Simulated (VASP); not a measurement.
# Gap, carriers and strain in SiC, part 2 of 3

Wanted: where the band edges of SiC lie, how heavy the carriers are and how strain moves the gap. The start is a cell from a database of measured crystal structures.

VASP 6.6.1, plane waves and PAW; the level of theory is named at each step.

So far, least gap on mesh and path (eV): step 3 (bands on a dense mesh, LDA) 1.30; step 5 (bands with spin-orbit coupling, LDA, spin-orbit coupling) 1.30.

### 8. Bands on the mesh of the strain series

The unstrained gap is taken on the mesh of the strained cells, so that mesh errors cancel.

Contents of INCAR:

```
SYSTEM = SiC
PREC = Accurate
ENCUT = 520
EDIFF = 1E-06
NELM = 100
ISMEAR = 0
SIGMA = 0.02
LREAL = .FALSE.
ALGO = Normal
GGA = CA
NBANDS = 16
LORBIT = 11
LWAVE = .FALSE.
LCHARG = .FALSE.
KPAR = 4
ISIF = 2
```

Contents of POSCAR:

```
SiC
1.0
    0.0000000000      2.1790000000      2.1790000000
    2.1790000000      0.0000000000      2.1790000000
    2.1790000000      2.1790000000      0.0000000000
Si C
1 1
Direct
    0.0000000000      0.0000000000      0.0000000000
    0.2500000000      0.2500000000      0.2500000000
```

Contents of KPOINTS:

```
Automatic mesh
0
Gamma
10 10 10
0 0 0
```

Contents of KPOINTS_OPT:

```
Line mode
16
Line-mode
Reciprocal
  0.00000000   0.00000000   0.00000000 GAMMA
  0.50000000   0.00000000   0.50000000 X

  0.50000000   0.00000000   0.50000000 X
  0.50000000   0.25000000   0.75000000 W

  0.50000000   0.25000000   0.75000000 W
  0.37500000   0.37500000   0.75000000 K

  0.37500000   0.37500000   0.75000000 K
  0.00000000   0.00000000   0.00000000 GAMMA

  0.00000000   0.00000000   0.00000000 GAMMA
  0.50000000   0.50000000   0.50000000 L

  0.50000000   0.50000000   0.50000000 L
  0.62500000   0.25000000   0.62500000 U

  0.62500000   0.25000000   0.62500000 U
  0.50000000   0.25000000   0.75000000 W

  0.50000000   0.25000000   0.75000000 W
  0.50000000   0.50000000   0.50000000 L

  0.50000000   0.50000000   0.50000000 L
  0.37500000   0.37500000   0.75000000 K

  0.62500000   0.25000000   0.62500000 U
  0.50000000   0.00000000   0.50000000 X
```

Potentials, in the order of the species: Si and C (LDA family, release 64).

Command:

```
$ mpirun -np 4 vasp_std
```

Run time: 3.2 s. Hardware: 4 MPI ranks of Intel Xeon 6975P-C (Granite Rapids), shared host; peak memory 0.5 GiB; 11 s of CPU time.

Numbers from this step:

```yaml
scf_cycles: 11
bands: 16
irreducible_k_points: 47
fermi_energy: 8.199 eV
pressure: -4.025 GPa
least_gap_on_mesh_and_path: 1.304 eV
least_direct_gap_on_mesh_and_path: 4.498 eV
least_direct_gap_at_k: 0.5, 0, 0.5
```

The electronic bands at the labelled points (eV, zero at the valence-band top; v1 is the highest filled band, c1 the lowest empty one):

```tsv
point	v3	v2	v1	c1	c2	c3	c4
Γ	0.00	0.00	0.00	6.29	7.19	7.19	7.19
0.53 of the way	-3.63	-2.09	-2.09	3.67	5.98	10.76	10.76
X	-7.81	-3.19	-3.19	1.30	4.19	13.83	13.83
0.47 of the way	-7.54	-4.00	-3.98	2.82	5.69	12.03	13.32
W	-7.03	-5.02	-4.71	5.13	9.34	9.36	9.61
0.47 of the way	-7.16	-5.38	-3.69	4.25	8.00	10.25	11.37
K	-7.28	-5.57	-2.60	3.03	7.65	11.70	12.30
0.47 of the way	-4.76	-3.24	-0.65	6.46	7.95	8.26	9.04
Γ	0.00	0.00	0.00	6.29	7.19	7.19	7.19
0.47 of the way	-3.88	-0.55	-0.55	6.01	7.81	7.81	9.08
L	-8.56	-1.05	-1.05	5.39	7.13	7.13	9.92
0.53 of the way	-7.94	-3.61	-1.80	4.54	8.18	9.05	10.95
U	-7.28	-5.57	-2.60	3.03	7.65	11.70	12.30
0.53 of the way	-7.16	-5.38	-3.69	4.25	8.00	10.25	11.37
W	-7.03	-5.02	-4.71	5.13	9.34	9.36	9.61
0.53 of the way	-7.93	-3.48	-2.12	5.21	7.09	9.73	10.91
L	-8.56	-1.05	-1.05	5.39	7.13	7.13	9.92
0.53 of the way	-7.94	-3.61	-1.80	4.54	8.18	9.05	10.95
K	-7.28	-5.57	-2.60	3.03	7.65	11.70	12.30
jump to U	-7.28	-5.57	-2.60	3.03	7.65	11.70	12.30
0.53 of the way	-7.67	-4.14	-3.06	1.97	5.05	13.25	13.44
X	-7.81	-3.19	-3.19	1.30	4.19	13.83	13.83
```

Of the projections kept (Si, C), the largest for each band there; the rest of the weight can lie on other orbitals:

```tsv
point	v3	v2	v1	c1	c2	c3	c4
Γ	C 0.89	C 0.89	C 0.89	C 0.79	Si 0.98	Si 0.98	Si 0.98
X	Si 0.65	C 0.58	C 0.58	Si 0.50	Si 0.89	C 0.59	C 0.59
W	Si 0.69	C 0.61	Si 0.54	C 0.98	C 0.55	Si 0.69	Si 0.71
K	Si 0.66	C 0.52	C 0.61	Si 0.53	C 0.54	C 0.51	C 0.65
Γ	C 0.89	C 0.89	C 0.89	C 0.79	Si 0.98	Si 0.98	Si 0.98
L	Si 0.61	C 0.73	C 0.73	Si 0.58	Si 0.91	Si 0.91	C 0.93
```

The path shows an indirect gap of 1.30 eV (valence top at Γ, conduction bottom at X). The least direct gap is 4.50 eV.

### 9. Strained cell, atoms relaxed, strain hydrostatic -0.5 %

Strain can move atoms inside the cell where symmetry leaves them free, so a relaxation comes before the gap is read.

INCAR: that of step 8 with these lines changed.

```diff
@@ -10,3 +10,3 @@
 GGA = CA
-NBANDS = 16
+NBANDS = 10
 LORBIT = 11
@@ -15,2 +15,5 @@
 KPAR = 4
+IBRION = 2
+NSW = 30
 ISIF = 2
+EDIFFG = -0.003
```

Contents of POSCAR:

```
SiC
1.0
    0.0000000000      2.1681050000      2.1681050000
    2.1681050000      0.0000000000      2.1681050000
    2.1681050000      2.1681050000      0.0000000000
Si C
1 1
Direct
    0.0000000000      0.0000000000      0.0000000000
    0.2500000000      0.2500000000      0.2500000000
```

KPOINTS is that of step 8.

Command:

```
$ mpirun -np 4 vasp_std
```

The job ended after 1.4 s (4 MPI ranks; peak memory 0.46 GiB; 3.3 s of CPU time).

The forces vanish from the start, and no atom moves.

Numbers from this step:

```
bands                          : 10
Fermi energy                   : 8.373 eV
pressure                       : -0.7257 GPa
least direct gap at k          : 0.5, 0.5, 0
gap on the k-mesh              : 1.291 eV
least direct gap on the k-mesh : 4.514 eV
```

### 10. Bands of the strained cell, strain hydrostatic -0.5 %

The gap is read at the strained, relaxed geometry.

INCAR: that of step 9 with these lines changed.

```diff
@@ -10,3 +10,3 @@
 GGA = CA
-NBANDS = 10
+NBANDS = 16
 LORBIT = 11
@@ -15,5 +15,2 @@
 KPAR = 4
-IBRION = 2
-NSW = 30
 ISIF = 2
-EDIFFG = -0.003
```

POSCAR is that of step 9.

KPOINTS is that of step 9.

KPOINTS_OPT is that of step 8.

Command:

```
$ mpirun -np 4 vasp_std
```

The job ended after 3.2 s (4 MPI ranks; peak memory 0.51 GiB; 11 s of CPU time).

This step gave:

```yaml
bands: 16
fermi_energy: 8.412 eV
pressure: -0.7256 GPa
least_gap_on_mesh_and_path: 1.291 eV
least_direct_gap_on_mesh_and_path: 4.514 eV
least_direct_gap_at_k: 0.5, 0, 0.5
```

The electronic bands at the labelled points (eV, zero at the valence-band top; v1 is the highest filled band, c1 the lowest empty one):

```tsv
point	v3	v2	v1	c1	c2	c3	c4
Γ	0.00	0.00	0.00	6.47	7.30	7.30	7.30
0.47 of the way	-2.97	-1.80	-1.80	4.33	6.58	10.26	10.26
X	-7.86	-3.22	-3.22	1.29	4.24	14.00	14.00
0.53 of the way	-7.50	-4.22	-4.18	3.19	6.16	11.74	13.10
W	-7.05	-5.09	-4.77	5.15	9.49	9.51	9.68
0.53 of the way	-7.21	-5.49	-3.52	4.05	8.00	10.58	11.76
K	-7.31	-5.65	-2.62	3.05	7.73	11.83	12.47
0.47 of the way	-4.78	-3.27	-0.65	6.54	8.07	8.36	9.17
Γ	0.00	0.00	0.00	6.47	7.30	7.30	7.30
0.53 of the way	-4.69	-0.66	-0.66	6.01	7.85	7.85	9.53
L	-8.64	-1.06	-1.06	5.53	7.19	7.19	10.00
0.47 of the way	-8.15	-3.17	-1.67	4.88	7.92	8.73	11.13
U	-7.31	-5.65	-2.62	3.05	7.73	11.83	12.47
0.47 of the way	-7.21	-5.49	-3.52	4.05	8.00	10.58	11.76
W	-7.05	-5.09	-4.77	5.15	9.49	9.51	9.68
0.47 of the way	-7.82	-3.96	-2.46	5.14	7.41	10.41	10.94
L	-8.64	-1.06	-1.06	5.53	7.19	7.19	10.00
0.53 of the way	-8.01	-3.64	-1.81	4.58	8.30	9.14	11.10
K	-7.31	-5.65	-2.62	3.05	7.73	11.83	12.47
jump to U	-7.31	-5.65	-2.62	3.05	7.73	11.83	12.47
0.47 of the way	-7.68	-4.40	-3.05	2.11	5.38	13.24	13.50
X	-7.86	-3.22	-3.22	1.29	4.24	14.00	14.00
```

Of the projections kept (Si, C), the largest for each band there; the rest of the weight can lie on other orbitals:

```tsv
point	v3	v2	v1	c1	c2	c3	c4
Γ	C 0.89	C 0.89	C 0.89	C 0.80	Si 0.98	Si 0.98	Si 0.98
X	Si 0.65	C 0.58	C 0.58	Si 0.50	Si 0.90	C 0.60	C 0.60
W	Si 0.69	C 0.61	Si 0.54	C 0.98	Si 0.69	C 0.54	Si 0.70
K	Si 0.66	C 0.52	C 0.61	Si 0.53	C 0.54	C 0.51	C 0.65
Γ	C 0.89	C 0.89	C 0.89	C 0.80	Si 0.98	Si 0.98	Si 0.98
L	Si 0.61	C 0.73	C 0.73	Si 0.58	Si 0.91	Si 0.91	C 0.93
```

The path shows an indirect gap of 1.29 eV (valence top at Γ, conduction bottom at X). The least direct gap is 4.51 eV.

### 11. Strained cell, atoms relaxed, strain hydrostatic 0.5 %

INCAR: that of step 10 with these lines changed.

```diff
@@ -10,3 +10,3 @@
 GGA = CA
-NBANDS = 16
+NBANDS = 10
 LORBIT = 11
@@ -15,2 +15,5 @@
 KPAR = 4
+IBRION = 2
+NSW = 30
 ISIF = 2
+EDIFFG = -0.003
```

Contents of POSCAR:

```
SiC
1.0
    0.0000000000      2.1898950000      2.1898950000
    2.1898950000      0.0000000000      2.1898950000
    2.1898950000      2.1898950000      0.0000000000
Si C
1 1
Direct
    0.0000000000      0.0000000000      0.0000000000
    0.2500000000      0.2500000000      0.2500000000
```

KPOINTS is that of step 10.

Command:

```
$ mpirun -np 4 vasp_std
```

Wall time 1.4 s (4 MPI ranks); peak memory 0.46 GiB; 3.5 s of CPU time.

The forces vanish from the start, and no atom moves.

### 12. Bands of the strained cell, strain hydrostatic 0.5 %

INCAR: that of step 11 with these lines changed.

```diff
@@ -10,3 +10,3 @@
 GGA = CA
-NBANDS = 10
+NBANDS = 16
 LORBIT = 11
@@ -15,5 +15,2 @@
 KPAR = 4
-IBRION = 2
-NSW = 30
 ISIF = 2
-EDIFFG = -0.003
```

POSCAR is that of step 11.

KPOINTS is that of step 11.

KPOINTS_OPT is that of step 10.

Command:

```
$ mpirun -np 4 vasp_std
```

The job ended after 3.4 s (4 MPI ranks; peak memory 0.54 GiB).

The run ends at a pressure of -7.12 GPa.

### 13. Strained cell, atoms relaxed, strain along x -0.5 %

INCAR: that of step 12 with these lines changed.

```diff
@@ -10,3 +10,3 @@
 GGA = CA
-NBANDS = 16
+NBANDS = 10
 LORBIT = 11
@@ -15,2 +15,5 @@
 KPAR = 4
+IBRION = 2
+NSW = 30
 ISIF = 2
+EDIFFG = -0.003
```

Contents of POSCAR:

```
SiC
1.0
    0.0000000000      2.1790000000      2.1790000000
    2.1681050000      0.0000000000      2.1790000000
    2.1681050000      2.1790000000      0.0000000000
Si C
1 1
Direct
    0.0000000000      0.0000000000      0.0000000000
    0.2500000000      0.2500000000      0.2500000000
```

KPOINTS is that of step 12.

Command:

```
$ mpirun -np 4 vasp_std
```

Run time: 2 s. Hardware: 4 MPI ranks; peak memory 0.5 GiB; 5.7 s of CPU time.

The run keeps the 8 symmetry operations of its start, so it cannot find a distortion of lower symmetry.

The forces vanish from the start, and no atom moves.

### 14. Bands of the strained cell, strain along x -0.5 %

INCAR: that of step 13 with these lines changed.

```diff
@@ -10,3 +10,3 @@
 GGA = CA
-NBANDS = 10
+NBANDS = 16
 LORBIT = 11
@@ -15,5 +15,2 @@
 KPAR = 4
-IBRION = 2
-NSW = 30
 ISIF = 2
-EDIFFG = -0.003
```

POSCAR is that of step 13.

KPOINTS is that of step 13.

Contents of KPOINTS_OPT:

```
Line mode
16
Line-mode
Reciprocal
  0.00000000   0.00000000   0.00000000 GAMMA
  0.50000000   0.00000000   0.50000000 X

  0.50000000   0.00000000   0.50000000 X
  0.75251888   0.25251888   0.50000000 Y

  0.75251888   0.25251888   0.50000000 Y
  0.75251888   0.37625944   0.37625944 S

  0.75251888   0.37625944   0.37625944 S
  0.00000000   0.00000000   0.00000000 GAMMA

  0.00000000   0.00000000   0.00000000 GAMMA
  0.00000000  -0.50000000  -0.50000000 Z

  0.00000000  -0.50000000  -0.50000000 Z
  0.24748112  -0.37625944  -0.37625944 S1

  0.24748112  -0.37625944  -0.37625944 S1
  0.50000000   0.00000000   0.00000000 N

  0.50000000   0.00000000   0.00000000 N
  0.50000000  -0.25000000   0.25000000 P

  0.50000000  -0.25000000   0.25000000 P
  0.24748112  -0.50000000  -0.25251888 Y1

  0.24748112  -0.50000000  -0.25251888 Y1
  0.00000000  -0.50000000  -0.50000000 Z

  0.50000000   0.00000000   0.50000000 X
  0.50000000  -0.25000000   0.25000000 P
```

Command:

```
$ mpirun -np 4 vasp_std
```

Run time: 4.6 s. Hardware: 4 MPI ranks; peak memory 0.58 GiB.

The run ends at a pressure of -2.95 GPa.

### 15. Strained cell, atoms relaxed, strain along x 0.5 %

INCAR: that of step 14 with these lines changed.

```diff
@@ -10,3 +10,3 @@
 GGA = CA
-NBANDS = 16
+NBANDS = 10
 LORBIT = 11
@@ -15,2 +15,5 @@
 KPAR = 4
+IBRION = 2
+NSW = 30
 ISIF = 2
+EDIFFG = -0.003
```

Contents of POSCAR:

```
SiC
1.0
    0.0000000000      2.1790000000      2.1790000000
    2.1898950000      0.0000000000      2.1790000000
    2.1898950000      2.1790000000      0.0000000000
Si C
1 1
Direct
    0.0000000000      0.0000000000      0.0000000000
    0.2500000000      0.2500000000      0.2500000000
```

KPOINTS is that of step 14.

Command:

```
$ mpirun -np 4 vasp_std
```

Wall time 2 s (4 MPI ranks); peak memory 0.49 GiB.

The forces vanish from the start, and no atom moves.

### 16. Bands of the strained cell, strain along x 0.5 %

INCAR: that of step 15 with these lines changed.

```diff
@@ -10,3 +10,3 @@
 GGA = CA
-NBANDS = 10
+NBANDS = 16
 LORBIT = 11
@@ -15,5 +15,2 @@
 KPAR = 4
-IBRION = 2
-NSW = 30
 ISIF = 2
-EDIFFG = -0.003
```

POSCAR is that of step 15.

KPOINTS is that of step 15.

Contents of KPOINTS_OPT:

```
Line mode
16
Line-mode
Reciprocal
  0.00000000   0.00000000   0.00000000 GAMMA
 -0.50000000  -0.50000000   0.00000000 X

 -0.50000000  -0.50000000   0.00000000 X
 -0.74751863  -0.50000000  -0.24751863 Y

 -0.74751863  -0.50000000  -0.24751863 Y
 -0.74751863  -0.37375931  -0.37375931 S

 -0.74751863  -0.37375931  -0.37375931 S
  0.00000000   0.00000000   0.00000000 GAMMA

  0.00000000   0.00000000   0.00000000 GAMMA
  0.00000000   0.50000000   0.50000000 Z

  0.00000000   0.50000000   0.50000000 Z
 -0.25248137   0.37375931   0.37375931 S1

 -0.25248137   0.37375931   0.37375931 S1
 -0.50000000   0.00000000   0.00000000 N

 -0.50000000   0.00000000   0.00000000 N
 -0.50000000  -0.25000000   0.25000000 P

 -0.50000000  -0.25000000   0.25000000 P
 -0.25248137   0.24751863   0.50000000 Y1

 -0.25248137   0.24751863   0.50000000 Y1
  0.00000000   0.50000000   0.50000000 Z

 -0.50000000  -0.50000000   0.00000000 X
 -0.50000000  -0.25000000   0.25000000 P
```

Command:

```
$ mpirun -np 4 vasp_std
```

The job ended after 4.8 s (4 MPI ranks; peak memory 0.62 GiB; 17 s of CPU time).

Within 0.02 Å the cell has space group F-43m; at a tight tolerance a small distortion makes it I-4m2.

Electronic bands along the path, in eV, zero at the valence-band top; v1 is the highest filled band, c1 the lowest empty one:

```tsv
point	v3	v2	v1	c1	c2	c3	c4
Γ	-0.03	0.00	0.00	6.22	7.14	7.14	7.16
0.53 of the way	-3.62	-2.12	-2.10	3.64	5.93	10.63	10.76
X	-7.79	-3.22	-3.21	1.28	4.13	13.67	13.83
0.47 of the way	-7.52	-4.01	-3.98	2.77	5.60	12.07	13.33
Y	-7.04	-5.01	-4.71	5.13	9.25	9.36	9.65
0.47 of the way	-7.17	-5.38	-3.66	4.31	8.07	10.19	11.24
S	-7.30	-5.58	-2.56	3.08	7.72	11.63	12.18
0.53 of the way	-4.10	-2.66	-0.42	6.83	7.57	7.99	8.78
Γ	-0.03	0.00	0.00	6.22	7.14	7.14	7.16
0.53 of the way	-3.67	-2.07	-2.07	3.65	5.97	10.70	10.70
Z	-7.85	-3.16	-3.16	1.33	4.22	13.77	13.77
0.47 of the way	-7.71	-4.12	-3.02	2.00	5.10	13.19	13.37
S1	-7.30	-5.58	-2.56	3.08	7.72	11.63	12.18
0.47 of the way	-7.94	-3.64	-1.76	4.57	8.11	9.03	10.89
N	-8.54	-1.09	-1.03	5.33	7.06	7.13	9.88
0.53 of the way	-7.74	-3.92	-2.44	5.06	7.18	10.24	10.78
P	-7.02	-5.00	-4.70	5.07	9.23	9.23	9.52
0.47 of the way	-7.27	-5.55	-2.65	3.01	7.55	11.53	12.36
Y1	-7.04	-5.01	-4.71	5.13	9.25	9.36	9.65
0.47 of the way	-7.49	-4.16	-4.12	3.24	6.14	11.52	12.80
Z	-7.85	-3.16	-3.16	1.33	4.22	13.77	13.77
jump to X	-7.79	-3.22	-3.21	1.28	4.13	13.67	13.83
0.53 of the way	-7.44	-4.18	-4.14	3.14	6.01	11.45	12.83
P	-7.02	-5.00	-4.70	5.07	9.23	9.23	9.52
```

Of the projections kept (Si, C), the largest for each band there; the rest of the weight can lie on other orbitals:

```tsv
point	v3	v2	v1	c1	c2	c3	c4
Γ	C 0.89	C 0.89	C 0.89	C 0.79	Si 0.98	Si 0.98	Si 0.98
X	Si 0.65	C 0.58	C 0.58	Si 0.51	Si 0.89	C 0.60	C 0.59
Y	Si 0.69	C 0.61	Si 0.54	C 0.98	C 0.54	Si 0.69	Si 0.64
S	Si 0.67	C 0.52	C 0.61	Si 0.53	C 0.55	C 0.51	C 0.67
Γ	C 0.89	C 0.89	C 0.89	C 0.79	Si 0.98	Si 0.98	Si 0.98
Z	Si 0.66	C 0.58	C 0.58	Si 0.50	Si 0.89	C 0.59	C 0.59
```

### 17. Deformation of the gap

This step: gap under strain, LDA; plane waves and PAW (VASP 6.6.1).

The slopes are differences of the gaps above.

No new run; the numbers come from the runs before.

Linear strain along the axis, or along all three; slopes differ where strain splits an edge or moves it to another point. Gap under strain:

```tsv
strain	gap at -0.5 % (eV)	gap unstrained (eV)	gap at +0.5 % (eV)	slope under compression (eV per unit strain)	slope under tension (eV per unit strain)
hydrostatic	1.291	1.304	1.317	2.58	2.52
along x	1.247	1.304	1.282	11.5	-4.46
```

### 18. Orbitals for bands with HSE06

This step: PBE; plane waves and PAW (Si, C) (VASP 6.6.1).

The hybrid starts from PBE orbitals, which saves many expensive cycles.

Contents of INCAR:

```
SYSTEM = SiC
PREC = Accurate
ENCUT = 520
EDIFF = 1E-05
NELM = 100
ISMEAR = 0
SIGMA = 0.02
LREAL = .FALSE.
ALGO = Normal
GGA = PE
NBANDS = 10
LORBIT = 11
LWAVE = .TRUE.
LCHARG = .FALSE.
KPAR = 4
```

Contents of POSCAR:

```
SiC
1.0
    0.0000000000      2.1790000000      2.1790000000
    2.1790000000      0.0000000000      2.1790000000
    2.1790000000      2.1790000000      0.0000000000
Si C
1 1
Direct
    0.0000000000      0.0000000000      0.0000000000
    0.2500000000      0.2500000000      0.2500000000
```

Contents of KPOINTS:

```
Automatic mesh
0
Gamma
6 6 6
0 0 0
```

Command:

```
$ mpirun -np 4 vasp_std
```

Wall time 1.2 s (4 MPI ranks); peak memory 0.47 GiB; 2.7 s of CPU time.

(Continued in part 3 of 3.)

[Lines on the potential files, build, host, timing and source positions are cut from VASP's logs without a mark.]

[Logs are printed without paths, hosts, clocks, repeated set-up lines and the standing remarks that a program may print on its own settings, such as how far it seeks lower states.]

[Hosts, paths, dates, database ids (printed as entryN), source tags and the programs' standing remarks are cut or masked in the printed files.]

[In band tables of VASP the shares of atoms and orbitals are scaled to a sum of 1 inside the atoms' spheres.]
